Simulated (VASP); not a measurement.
# Al (Fm-3m) in VASP: a series of runs

One crystal, Al, is run at these levels: PBE; tasks: grain boundary.

All numbers are computed with VASP 6.6.1; they aren't measurements. Logs are shortened: lines on timing, memory, paths and dates and some standing lists are left out, and cuts for length are marked.

## Step 1: The undisturbed crystal

The structure is cubic, space group Fm-3m (No. 225). Conventional cell: a = 4.050 Å, b = 4.050 Å, c = 4.050 Å, α = 90.00°, β = 90.00°, γ = 90.00°. Al (site symmetry m-3m) has 12 Al at 2.86 Å as nearest neighbours.

## Step 2: Grain boundary, PBE (two mirrored grains, two boundaries a cell)

Input file INCAR.step1:

```
SYSTEM = Al
PREC = Accurate
ENCUT = 360
EDIFF = 1E-7
ISMEAR = 1
SIGMA = 0.15
ALGO = Normal
LREAL = .FALSE.
LASPH = .TRUE.
NELM = 100
LWAVE = .FALSE.
LCHARG = .FALSE.
IBRION = 2
NSW = 30
ISIF = 3
EDIFFG = -0.005
KPAR = 4
```

Input file KPOINTS.step1:

```
k-points
0
Gamma
  14 14 14
```

Input file POSCAR.step1:

```
Al
1.0
    0.0000000000      2.0248050000      2.0248050000
    2.0248050000      0.0000000000      2.0248050000
    2.0248050000      2.0248050000      0.0000000000
Al
1
Direct
    0.0000000000      0.0000000000      0.0000000000
```

Input file INCAR.step2:

```
SYSTEM = Al
PREC = Accurate
ENCUT = 290
EDIFF = 1E-6
ISMEAR = 1
SIGMA = 0.15
ALGO = Normal
LREAL = .FALSE.
LASPH = .TRUE.
NELM = 100
LWAVE = .FALSE.
LCHARG = .FALSE.
KPAR = 4
```

Input file KPOINTS.step2:

```
k-points
0
Gamma
  17 17 17
```

Input file POSCAR.step2:

```
Al
1.0
    0.0000000000      2.0176216977      2.0176216977
    2.0176216977      0.0000000000      2.0176216977
    2.0176216977      2.0176216977      0.0000000000
Al
1
Direct
    0.0000000000      0.0000000000      0.0000000000
```

Input file INCAR.step3:

```
SYSTEM = Al
PREC = Accurate
ENCUT = 290
EDIFF = 1E-6
ISMEAR = 1
SIGMA = 0.15
ALGO = Normal
LREAL = Auto
LASPH = .TRUE.
NELM = 100
LWAVE = .FALSE.
LCHARG = .FALSE.
KPAR = 4
NCORE = 2
IBRION = 2
NSW = 50
ISIF = 3
LATTICE_CONSTRAINTS = .FALSE. .FALSE. .TRUE.
EDIFFG = -0.03
```

Input file KPOINTS.step3:

```
k-points
0
Gamma
  8 5 1
```

Input file POSCAR.step3:

```
Al
1.0
    2.8533479686      0.0000000000      0.0000000000
    0.0000000000      4.9421436533      0.0000000000
    0.0000000000      0.0000000000     27.9569863268
Al
24
Direct
    0.5000000000      0.5000000000      0.0000000000
    0.5000000000      0.8333333330      0.0833333330
    0.0000000000      0.0000000000      0.0000000000
    0.0000000000      0.3333333330      0.0833333330
    0.0000000000      0.6666666670      0.1666666670
    0.5000000000      0.1666666670      0.1666666670
    0.5000000000      0.5000000000      0.2500000000
    0.5000000000      0.8333333330      0.3333333330
    0.0000000000      0.0000000000      0.2500000000
    0.0000000000      0.3333333330      0.3333333330
    0.0000000000      0.6666666670      0.4166666670
    0.5000000000      0.1666666670      0.4166666670
    0.5000000000      0.5000000000      0.5000000000
    0.0000000000      0.0000000000      0.5000000000
    0.5000000000      0.8333333330      0.9166666670
    0.0000000000      0.3333333330      0.9166666670
    0.0000000000      0.6666666670      0.8333333330
    0.5000000000      0.1666666670      0.8333333330
    0.5000000000      0.5000000000      0.7500000000
    0.5000000000      0.8333333330      0.6666666670
    0.0000000000      0.0000000000      0.7500000000
    0.0000000000      0.3333333330      0.6666666670
    0.0000000000      0.6666666670      0.5833333330
    0.5000000000      0.1666666670      0.5833333330
```

Potentials or basis: VASP PAW PBE potentials, release 64 (Al).

Launch:

```bash
cat potpaw_PBE.64/Al/POTCAR > POTCAR
cp INCAR.step1 INCAR
cp KPOINTS.step1 KPOINTS
cp POSCAR.step1 POSCAR
mpirun -np 8 vasp_std > vasp.out
rm WAVECAR CHG
cp INCAR.step2 INCAR
cp KPOINTS.step2 KPOINTS
cp POSCAR.step2 POSCAR
mpirun -np 8 vasp_std > vasp.out
rm WAVECAR CHG
cp INCAR.step3 INCAR
cp KPOINTS.step3 KPOINTS
cp POSCAR.step3 POSCAR
mpirun -np 8 vasp_std > vasp.out
```

OUTCAR:

```text
SYSTEM = Al
   PREC = Accurate
   ENCUT = 290
   EDIFF = 1E-6
   ISMEAR = 1
   LREAL = Auto
   LASPH = .TRUE.
   NELM = 100
   IBRION = 2
   NSW = 50
   ISIF = 3
   EDIFFG = -0.03

 ion  position               nearest neighbor table
   1  0.500  0.500  0.000-   2 2.85  15 2.85   4 2.85  16 2.85   4 2.85  16 2.85   3 2.85   3 2.85
                             3 2.85   3 2.85
   2  0.500  0.833  0.083-   1 2.85   3 2.85   3 2.85   4 2.85   4 2.85   4 2.85   4 2.85   5 2.85
                             5 2.85   6 2.85
   3  0.000  0.000  0.000-   4 2.85  16 2.85  15 2.85   2 2.85   2 2.85  15 2.85   1 2.85   1 2.85
                             1 2.85   1 2.85
   4  0.000  0.333  0.083-   3 2.85   1 2.85   1 2.85   2 2.85   2 2.85   2 2.85   2 2.85   6 2.85
                             6 2.85   5 2.85
   5  0.000  0.667  0.167-   9 2.85   7 2.85   7 2.85   6 2.85   6 2.85   6 2.85   6 2.85   2 2.85
                             2 2.85   4 2.85
   6  0.500  0.167  0.167-   7 2.85   9 2.85   9 2.85   5 2.85   5 2.85   5 2.85   5 2.85   4 2.85
                             4 2.85   2 2.85
   7  0.500  0.500  0.250-   6 2.85   8 2.85   5 2.85  10 2.85   5 2.85  10 2.85   9 2.85   9 2.85
                             9 2.85   9 2.85
   8  0.500  0.833  0.333-   7 2.85   9 2.85   9 2.85  10 2.85  10 2.85  10 2.85  10 2.85  11 2.85
                            11 2.85  12 2.85
   9  0.000  0.000  0.250-   5 2.85  10 2.85   8 2.85   6 2.85   6 2.85   8 2.85   7 2.85   7 2.85
[... 17 lines left out ...]
  18  0.500  0.167  0.833-  19 2.85  21 2.85  21 2.85  17 2.85  17 2.85  17 2.85  17 2.85  16 2.85
                            16 2.85  15 2.85
  19  0.500  0.500  0.750-  18 2.85  20 2.85  17 2.85  22 2.85  17 2.85  22 2.85  21 2.85  21 2.85
                            21 2.85  21 2.85
  20  0.500  0.833  0.667-  19 2.85  21 2.85  21 2.85  22 2.85  22 2.85  22 2.85  22 2.85  23 2.85
                            23 2.85  24 2.85
  21  0.000  0.000  0.750-  17 2.85  22 2.85  20 2.85  18 2.85  18 2.85  20 2.85  19 2.85  19 2.85
                            19 2.85  19 2.85
  22  0.000  0.333  0.667-  21 2.85  19 2.85  19 2.85  20 2.85  20 2.85  20 2.85  20 2.85  24 2.85
                            24 2.85  23 2.85
  23  0.000  0.667  0.583-  14 2.85  13 2.85  13 2.85  24 2.85  24 2.85  24 2.85  24 2.85  20 2.85
                            20 2.85  22 2.85
  24  0.500  0.167  0.583-  13 2.85  14 2.85  14 2.85  23 2.85  23 2.85  23 2.85  23 2.85  22 2.85
                            22 2.85  20 2.85

  LATTYP: Found a simple orthorhombic cell.
 ALAT       =     2.8533479686
 B/A-ratio  =     1.7320508076
 C/A-ratio  =     9.7979589712

  Lattice vectors:

 A1 = (   2.8533479686,   0.0000000000,   0.0000000000)
 A2 = (   0.0000000000,   4.9421436533,   0.0000000000)
 A3 = (   0.0000000000,   0.0000000000,  27.9569863268)

Analysis of symmetry for initial positions (statically):
=====================================================================
 Subroutine PRICEL returns following result:

[... 179 lines left out ...]
  volume/ion in A,a.u.               =      16.43       110.85
  Fermi-wavevector in a.u.,A,eV,Ry     =   0.928821  1.755218 11.737869  0.862709
  Thomas-Fermi vector in A             =   2.055039
   LORBIT       =      0    0 simple, 1 ext, 2 COOP (PROOUT), +10 PAW based schemes
   GGA     = PE    functional components
   LHFCALC =     F    Hartree Fock is set to
   AEXX    =    0.0000 exact exchange contribution
   IVDW    =     0    specifies the selected vdW correction
   LEPSILON=     F    determine dielectric tensor
   LRPA    =     F    only Hartree local field effects (RPA)

   CSHIFT  =0.1000    complex shift for real part using Kramers Kronig

   OMEGAMAX=  -1.0    maximum frequency
 conjugate gradient relaxation of ions
 non-spin polarized calculation
 Methfessel and Paxton  Order N= 1 SIGMA  =   0.15
  energy-cutoff  :      290.00
  volume of cell :      394.24
 maximum number of plane-waves:      4484
 NGX is ok and might be reduce to    16
   NGX =  7   NGY = 13   NGZ = 77

--------------------------------------- Ionic step        1  -------------------------------------------

 number of electron      72.0000003 magnetization

 Free energy of the ion-electron system (eV)
  ---------------------------------------------------
  ext. energy  EPLUGINS =         0.00000000
  ---------------------------------------------------
  free energy    TOTEN  =       -89.67398497 eV

  energy without entropy =      -89.64677321  energy(sigma->0) =      -89.66491438

------------------------ aborting loop because EDIFF is reached ----------------------------------------

  FORCE on cell =-STRESS in cart. coord.  units (eV):
  Direction    XX          YY          ZZ          XY          YZ          ZX
  --------------------------------------------------------------------------------------
  -------------------------------------------------------------------------------------
  Total        4.0593556     -1.9417218     -0.8139406      0.0000000      0.0000000      0.0000000
  in kB       16.4970852     -7.8910926     -3.3078273      0.0000000      0.0000000      0.0000000
  external PRESSURE =       1.7660551 kB  Pullay stress =       0.0000000 kB
[... 161 lines left out ...]
--------------------------------------- Ionic step        4  -------------------------------------------

 number of electron      72.0000004 magnetization

 Free energy of the ion-electron system (eV)
  ---------------------------------------------------
  ext. energy  EPLUGINS =         0.00000000
  ---------------------------------------------------
  free energy    TOTEN  =       -89.67636299 eV

  energy without entropy =      -89.65012460  energy(sigma->0) =      -89.66761686

 E-fermi :   8.0134     XC(G=0): -10.2251

 val. band max:        8.0095391136   @ k =   0.1250   0.2000   0.0000
 cond. band min:       8.0232579979   @ k =   0.2500   0.2000   0.0000
 fundamental gap:      0.0137188843
 Fermi energy:         8.0133607389

 k-point     1 :       0.0000    0.0000    0.0000
  band No.  band energies     occupation
      1      -3.1060      2.00000
      2      -2.9189      2.00000
      3      -2.9119      2.00000
      4      -2.3516      2.00000
      5      -2.3386      2.00000
      6      -1.4011      2.00000
[... 754 lines left out ...]
     47       9.1095     -0.00000
     48       9.1095     -0.00000
 [bands above 48 left out]

------------------------ aborting loop because EDIFF is reached ----------------------------------------

  FORCE on cell =-STRESS in cart. coord.  units (eV):
  Direction    XX          YY          ZZ          XY          YZ          ZX
  --------------------------------------------------------------------------------------
  -------------------------------------------------------------------------------------
  Total        4.5893062     -1.5894808      0.3619561      0.0000000      0.0000000      0.0000000
  in kB       18.7141122     -6.4815293      1.4759719      0.0000000      0.0000000      0.0000000
  external PRESSURE =       4.5695183 kB  Pullay stress =       0.0000000 kB
[... 39 lines left out ...]
  FREE ENERGIE OF THE ION-ELECTRON SYSTEM (eV)
  ---------------------------------------------------
  free  energy   TOTEN  =       -89.6763629942 eV

  energy  without entropy=      -89.6501246041  energy(sigma->0) =      -89.66761686

 reached required accuracy - stopping structural energy minimisation
```

OUTCAR.step1:

```text
SYSTEM = Al
   PREC = Accurate
   ENCUT = 360
   EDIFF = 1E-7
   ISMEAR = 1
   LREAL = .FALSE.
   LASPH = .TRUE.
   NELM = 100
[... 509 lines left out ...]
  -------------------------------------------------------------------------------------
  Total        0.0002093      0.0002093      0.0002093      0.0000000      0.0000000     -0.0000000
  in kB        0.0204163      0.0204163      0.0204163      0.0000000      0.0000000     -0.0000000
  external PRESSURE =       0.0204163 kB  Pullay stress =       0.0000000 kB
[... 16 lines left out ...]
  FREE ENERGIE OF THE ION-ELECTRON SYSTEM (eV)
  ---------------------------------------------------
  free  energy   TOTEN  =        -3.7373134851 eV

  energy  without entropy=       -3.7371679111  energy(sigma->0) =       -3.73726496

 reached required accuracy - stopping structural energy minimisation
```

Run time: 70 s. Hardware: 8 MPI ranks of Intel Xeon Platinum 8175M at 2.50GHz (Skylake/Cascade Lake), shared host; peak memory 0.21 GiB.

What came out:

* Relaxed volume: 16.37 Å³/atom
* Relaxed cell: a = 2.853 Å, b = 4.942 Å, c = 27.862 Å, α = 90.00°, β = 90.00°, γ = 90.00°
* Space group after relaxing (to 0.05 Å): P6_3/mmc (No. 194)

The path:
```tsv
step	energy change (eV)	largest force (eV/Å)	pressure (GPa)	volume (Å³)
1	0.0000	0.0472	0.18	394.24
2	-0.0017	0.0387	0.31	393.59
3	-0.0024	0.0311	0.44	392.99
4	-0.0024	0.0299	0.46	392.91
```

Final structure:
```yaml
crystal:
  lattice:
    - [2.85335, 0.00000, 0.00000]
    - [0.00000, 4.94214, 0.00000]
    - [0.00000, 0.00000, 27.86238]
  atoms:
    - { symbol: Al, position: [0.50000, 0.50008, 0.00000] }
    - { symbol: Al, position: [0.50000, 0.83363, 0.08349] }
    - { symbol: Al, position: [0.00000, 0.00008, 0.00000] }
    - { symbol: Al, position: [0.00000, 0.33363, 0.08349] }
    - { symbol: Al, position: [0.00000, 0.66643, 0.16667] }
    - { symbol: Al, position: [0.50000, 0.16643, 0.16667] }
    - { symbol: Al, position: [0.50000, 0.50000, 0.25000] }
    - { symbol: Al, position: [0.50000, 0.83357, 0.33333] }
    - { symbol: Al, position: [0.00000, 0.00000, 0.25000] }
    - { symbol: Al, position: [0.00000, 0.33357, 0.33333] }
    - { symbol: Al, position: [0.00000, 0.66637, 0.41651] }
    - { symbol: Al, position: [0.50000, 0.16637, 0.41651] }
    - { symbol: Al, position: [0.50000, 0.49992, 0.50000] }
    - { symbol: Al, position: [0.00000, 0.99992, 0.50000] }
    - { symbol: Al, position: [0.50000, 0.83363, 0.91651] }
    - { symbol: Al, position: [0.00000, 0.33363, 0.91651] }
    - { symbol: Al, position: [0.00000, 0.66643, 0.83333] }
    - { symbol: Al, position: [0.50000, 0.16643, 0.83333] }
    - { symbol: Al, position: [0.50000, 0.50000, 0.75000] }
    - { symbol: Al, position: [0.50000, 0.83357, 0.66667] }
    - { symbol: Al, position: [0.00000, 0.00000, 0.75000] }
    - { symbol: Al, position: [0.00000, 0.33357, 0.66667] }
    - { symbol: Al, position: [0.00000, 0.66637, 0.58349] }
    - { symbol: Al, position: [0.50000, 0.16637, 0.58349] }
```

Caveat: the cutoff is under 1.25 times the usual one of these potentials, so pressure, stress and relaxed cells hold a basis-set (Pulay) error.

[end of part 1 of 2]
